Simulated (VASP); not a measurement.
# SrTl (P4/mmm) in VASP: single point with r2SCAN

Aim: the single point of SrTl with r2SCAN.

All numbers are computed with VASP 6.6.1; they aren't measurements. Logs are shortened: lines on timing, memory, paths and dates and some standing lists are left out, and cuts for length are marked.

### 1 The cell of the first run

It takes space group P4/mmm (No. 123, tetragonal). The conventional cell has a = 4.234 Å, b = 4.234 Å, c = 3.931 Å, α = 90.00°, β = 90.00°, γ = 90.00°. Sr (site symmetry 4/mmm) has 8 Tl at 3.58 Å and 6 Sr at 3.93 to 4.23 Å within 4.7 Å. Tl (site symmetry 4/mmm) has 8 Sr at 3.58 Å and 6 Tl at 3.93 to 4.23 Å within 4.7 Å.

### 2 Single point, r2SCAN (strain +0.050 along x and y, -0.025 along z)

POSCAR reads:

```
SrTl
1.0
    4.2336000000      0.0000000000      0.0000000000
    0.0000000000      4.2336000000      0.0000000000
    0.0000000000      0.0000000000      3.9312000000
Sr Tl
1 1
Direct
    0.0000000000      0.0000000000      0.0000000000
    0.5000000000      0.5000000000      0.5000000000
```

INCAR.step1 reads:

```
  PREC = Accurate
  ENCUT = 520
  ISMEAR = 0
  SIGMA = 0.15
  LREAL = F
  LASPH = T
  NELM = 80
  NBANDS = 18
  GGA = PE
  ALGO = Normal
  EDIFF = 1E-4
  LWAVE = T
  LCHARG = F
```

INCAR.step2 reads:

```
  PREC = Accurate
  ENCUT = 520
  EDIFF = 1E-6
  ISMEAR = 0
  SIGMA = 0.15
  LREAL = F
  LASPH = T
  NELM = 80
  ALGO = Normal
  ISIF = 2
  LWAVE = F
  LCHARG = F
  METAGGA = R2SCAN
  LMIXTAU = T
  NBANDS = 18
  ISTART = 1
```

KPOINTS reads:

```
Automatic mesh
0
Gamma
  12 12 12
```

Potentials or basis: VASP PAW PBE potentials, release 64 (Sr_sv, Tl_d).

The run is started by

```console
cat potpaw_PBE.64/Sr_sv/POTCAR potpaw_PBE.64/Tl_d/POTCAR > POTCAR
cp INCAR.step1 INCAR
mpirun -np 1 vasp_std > vasp.out
cp INCAR.step2 INCAR
mpirun -np 1 vasp_std > vasp.out
```

OUTCAR:

```text
PREC = Accurate
   ENCUT = 520
   EDIFF = 1E-6
   ISMEAR = 0
   LREAL = F
   LASPH = T
   NELM = 80
   ISIF = 2
   METAGGA = R2SCAN
   ISTART = 1

 ion  position               nearest neighbor table
   1  0.000  0.000  0.000-   2 3.58   2 3.58   2 3.58   2 3.58   2 3.58   2 3.58   2 3.58   2 3.58

   2  0.500  0.500  0.500-   1 3.58   1 3.58   1 3.58   1 3.58   1 3.58   1 3.58   1 3.58   1 3.58

  LATTYP: Found a simple tetragonal cell.
 ALAT       =     4.2336000000
 C/A-ratio  =     0.9285714286

  Lattice vectors:

 A1 = (   4.2336000000,   0.0000000000,   0.0000000000)
 A2 = (   0.0000000000,   4.2336000000,   0.0000000000)
 A3 = (   0.0000000000,   0.0000000000,   3.9312000000)

Analysis of symmetry for initial positions (statically):
=====================================================================
 Subroutine PRICEL returns:
 Original cell was already a primitive cell.

 Routine SETGRP: Setting up the symmetry group for a
 simple tetragonal supercell.

 Subroutine GETGRP returns: Found 16 space group operations
 (whereof 16 operations were pure point group operations)
 out of a pool of 16 trial point group operations.

The static configuration has the point symmetry D_4h.

Analysis of symmetry for dynamics (positions and initial velocities):
=====================================================================
 Subroutine PRICEL returns:
 Original cell was already a primitive cell.

 Routine SETGRP: Setting up the symmetry group for a
 simple tetragonal supercell.

 Subroutine GETGRP returns: Found 16 space group operations
 (whereof 16 operations were pure point group operations)
 out of a pool of 16 trial point group operations.

The dynamic configuration has the point symmetry D_4h.

 Subroutine INISYM returns: Found 16 space group operations
 (whereof 16 operations are pure point group operations),
 and found     1 'primitive' translations

----------------------------------------------------------------------------------------

                                     Primitive cell

  volume of cell :      70.4603

  direct lattice vectors                    reciprocal lattice vectors
     4.233600000  0.000000000  0.000000000     0.236205593  0.000000000  0.000000000
     0.000000000  4.233600000  0.000000000     0.000000000  0.236205593  0.000000000
     0.000000000  0.000000000  3.931200000     0.000000000  0.000000000  0.254375254

  length of vectors
     4.233600000  4.233600000  3.931200000     0.236205593  0.236205593  0.254375254

  position of ions in fractional coordinates (direct lattice)
     0.000000000  0.000000000  0.000000000
     0.500000000  0.500000000  0.500000000

  ion indices of the primitive-cell ions
   primitive index   ion index
                 1           1
                 2           2

----------------------------------------------------------------------------------------

 KPOINTS: Automatic mesh

Automatic generation of k-mesh.
 Grid dimensions read from file:
 generate k-points for:   12   12   12

 Generating k-lattice:

  Cartesian coordinates                     Fractional coordinates (reciprocal lattice)
     0.019683799  0.000000000  0.000000000     0.083333333  0.000000000  0.000000000
     0.000000000  0.019683799  0.000000000     0.000000000  0.083333333  0.000000000
     0.000000000  0.000000000  0.021197938     0.000000000  0.000000000  0.083333333

  Length of vectors
     0.019683799  0.019683799  0.021197938

  Shift w.r.t. Gamma in fractional coordinates (k-lattice)
     0.000000000  0.000000000  0.000000000

 Subroutine IBZKPT returns following result:
 ===========================================

 Found    196 irreducible k-points:

 Following reciprocal coordinates:
            Coordinates               Weight
  0.000000  0.000000  0.000000      1.000000
  0.083333  0.000000  0.000000      4.000000
  0.166667  0.000000  0.000000      4.000000
  0.250000  0.000000  0.000000      4.000000
  0.333333  0.000000  0.000000      4.000000
  0.416667  0.000000  0.000000      4.000000
[... 16 lines left out ...]
  0.333333  0.333333  0.000000      4.000000
  0.416667  0.333333  0.000000      8.000000
 [... further k-points ...]
   k-points           NKPTS =    196   k-points in BZ     NKDIM =    196   number of bands    NBANDS=     18
   number of dos      NEDOS =    301   number of ions     NIONS =      2
   total plane-waves  NPLWV =  30720
   dimension x,y,z NGX =    32 NGY =   32 NGZ =   30
   dimension x,y,z NGXF=    64 NGYF=   64 NGZF=   60
   ions per type =               1   1
   NGX,Y,Z   is equivalent  to a cutoff of  12.57, 12.57, 12.69 a.u.
   NGXF,Y,Z  is equivalent  to a cutoff of  25.13, 25.13, 25.37 a.u.
 SYSTEM =  unknown system
   PREC   = accura    normal or accurate (medium, high low for compatibility)
   ISTART =      1    job   : 0-new  1-cont  2-samecut
   ICHARG =      0    charge: 1-file 2-atom 10-const
   ISPIN  =      1    spin polarized calculation?
   LNONCOLLINEAR =      F non collinear calculations
   LSORBIT =      F    spin-orbit coupling
   LASPH  =      T    aspherical Exc in radial PAW
   ENCUT  =  520.0 eV  38.22 Ry    6.18 a.u.   7.87  7.87  7.31*2*pi/ulx,y,z
   NELM   =     80;   NELMIN=  2; NELMDL=  0     # of ELM steps
   EDIFF  = 0.1E-05   stopping-criterion for ELM
   LREAL  =      F    real-space projection
   EDIFFG = 0.1E-04   stopping-criterion for IOM
   NSW    =      0    number of steps for IOM
   IBRION =     -1    ionic relax: 0-MD 1-quasi-New 2-CG
   NFREE  =      0    steps in history (QN), initial steepest desc. (CG)
   ISIF   =      2    stress and relaxation
   ISYM   =      2    0-nonsym 1-usesym 2-fastsym
   POTIM  = 0.5000    time-step for ionic-motion
   TEBEG  =    0.0;   TEEND  =   0.0 temperature during run
   PSTRESS=    0.0 pullay stress
   NELECT =      23.0000    total number of electrons
   NUPDOWN=      -1.0000    fix difference up-down
   EMIN   =  10.00;   EMAX   =-10.00  energy-range for DOS
   EFERMI =   0.00;   METHOD = LEGACY
   ISMEAR =     0;   SIGMA  =   0.15  broadening in eV -4-tet -1-fermi 0-gaus
   EFERMI_NEDOS =   21; number of points for ismear=-14 and -15
   IALGO  =     38    algorithm
   IMIX   =      4    mixing-type and parameters
     AMIX     =   0.40;   BMIX     =  1.00
     AMIX_MAG =   1.60;   BMIX_MAG =  1.00
  volume/ion in A,a.u.               =      35.23       237.74
  Fermi-wavevector in a.u.,A,eV,Ry     =   1.127204  2.130107 17.287410  1.270589
  Thomas-Fermi vector in A             =   2.263889
   LORBIT       =      0    0 simple, 1 ext, 2 COOP (PROOUT), +10 PAW based schemes
   METAGGA = R2SCAN    functional components
   LHFCALC =     F    Hartree Fock is set to
   AEXX    =    0.0000 exact exchange contribution
   IVDW    =     0    specifies the selected vdW correction
   LEPSILON=     F    determine dielectric tensor
   LRPA    =     F    only Hartree local field effects (RPA)
 non-spin polarized calculation
 Gauss-broadening in eV      SIGMA  =   0.15
  energy-cutoff  :      520.00
  volume of cell :       70.46
 maximum number of plane-waves:      1920
 NGX is ok and might be reduce to    32
   NGX = 15   NGY = 15   NGZ = 15

 number of electron      23.0000002 magnetization

 Free energy of the ion-electron system (eV)
  ---------------------------------------------------
  ext. energy  EPLUGINS =         0.00000000
  ---------------------------------------------------
  free energy    TOTEN  =       -69.29139723 eV

  energy without entropy =      -69.27795980  energy(sigma->0) =      -69.28467852

 E-fermi :   3.9692     XC(G=0):  -9.5853

 val. band max:        3.9569261970   @ k =   0.3333   0.3333   0.3333
 cond. band min:       3.9748493885   @ k =   0.1667   0.0833   0.0833
 fundamental gap:      0.0179231915
 Fermi energy:         3.9692065586

 k-point     1 :       0.0000    0.0000    0.0000
  band No.  band energies     occupation
      1     -33.5016      2.00000
      2     -14.8360      2.00000
      3     -14.8360      2.00000
      4     -14.8066      2.00000
      5      -7.9116      2.00000
      6      -7.8692      2.00000
[... 10 lines left out ...]
     17       8.9410      0.00000
     18       9.3282      0.00000

 k-point     2 :       0.0833    0.0000    0.0000
  band No.  band energies     occupation
      1     -33.5012      2.00000
      2     -14.8454      2.00000
      3     -14.8355      2.00000
      4     -14.8061      2.00000
      5      -7.9094      2.00000
      6      -7.8627      2.00000
[... 10 lines left out ...]
     17       9.0963      0.00000
     18       9.3284      0.00000

 k-point     3 :       0.1667    0.0000    0.0000
  band No.  band energies     occupation
      1     -33.5001      2.00000
      2     -14.8711      2.00000
      3     -14.8341      2.00000
      4     -14.8047      2.00000
      5      -7.9049      2.00000
      6      -7.8436      2.00000
[... 10 lines left out ...]
     17       9.5042      0.00000
     18       9.9345      0.00000

 k-point     4 :       0.2500    0.0000    0.0000
  band No.  band energies     occupation
      1     -33.4987      2.00000
      2     -14.9057      2.00000
      3     -14.8322      2.00000
      4     -14.8028      2.00000
      5      -7.9004      2.00000
      6      -7.8161      2.00000
[... 375 lines left out ...]
      4     -14.7922      2.00000
      5      -7.8698      2.00000
      6      -7.8493      2.00000
[... 10 lines left out ...]
     17       9.6364      0.00000
     18      10.2645      0.00000

 k-point    23 :       0.3333    0.3333    0.0000
  band No.  band energies     occupation
      1     -33.4931      2.00000
      2     -14.9258      2.00000
      3     -14.9174      2.00000
      4     -14.7919      2.00000
      5      -7.8674      2.00000
      6      -7.8532      2.00000
[... 10 lines left out ...]
     17       9.2950      0.00000
     18      10.6114      0.00000

 k-point    24 :       0.4167    0.3333    0.0000
  band No.  band energies     occupation
      1     -33.4921      2.00000
      2     -14.9437      2.00000
      3     -14.9169      2.00000
      4     -14.7897      2.00000
      5      -7.8639      2.00000
      6      -7.8629      2.00000
[... 10 lines left out ...]
     17       9.5678      0.00000
     18      10.2421      0.00000

 [... further k-points ...]

------------------------ aborting loop because EDIFF is reached ----------------------------------------

  FORCE on cell =-STRESS in cart. coord.  units (eV):
  Direction    XX          YY          ZZ          XY          YZ          ZX
  --------------------------------------------------------------------------------------
  -------------------------------------------------------------------------------------
  Total       -0.8012605     -0.8012605     -0.0792150      0.0000000      0.0000000      0.0000000
  in kB      -18.2196290    -18.2196290     -1.8012460      0.0000000      0.0000000      0.0000000
  external PRESSURE =     -12.7468347 kB  Pullay stress =       0.0000000 kB

 VOLUME and BASIS-vectors are now :
 -----------------------------------------------------------------------------
  energy-cutoff  :      520.00
  volume of cell :       70.46
      direct lattice vectors                 reciprocal lattice vectors
     4.233600000  0.000000000  0.000000000     0.236205593  0.000000000  0.000000000
     0.000000000  4.233600000  0.000000000     0.000000000  0.236205593  0.000000000
     0.000000000  0.000000000  3.931200000     0.000000000  0.000000000  0.254375254

 POSITION                                       TOTAL-FORCE (eV/Angst)
 -----------------------------------------------------------------------------------
      0.00000      0.00000      0.00000         0.000000      0.000000      0.000000
      2.11680      2.11680      1.96560         0.000000      0.000000      0.000000
 -----------------------------------------------------------------------------------
    total drift:                                0.000000      0.000000     -0.000000

  FREE ENERGIE OF THE ION-ELECTRON SYSTEM (eV)
  ---------------------------------------------------
  free  energy   TOTEN  =       -69.2913972318 eV

  energy  without entropy=      -69.2779598043  energy(sigma->0) =      -69.28467852
```

Run time: 8.4 min. Hardware: 1 thread of Intel Xeon Platinum 8375C at 2.90GHz (Ice Lake), shared host; peak memory 0.38 GiB.

Results:

```
Free energy            : -69.2914 eV
Pressure               : -1.3 GPa
Band gap on the k mesh : zero (an odd number of electrons rules out a gap without spin polarisation)
```

Caveat: the cell differs from its parent crystal (strain +0.050 along x and y, -0.025 along z); the PAW data sets were made with another functional, which shifts forces and pressure a little; spin-orbit coupling is left out, which moves the levels of the heavy elements.
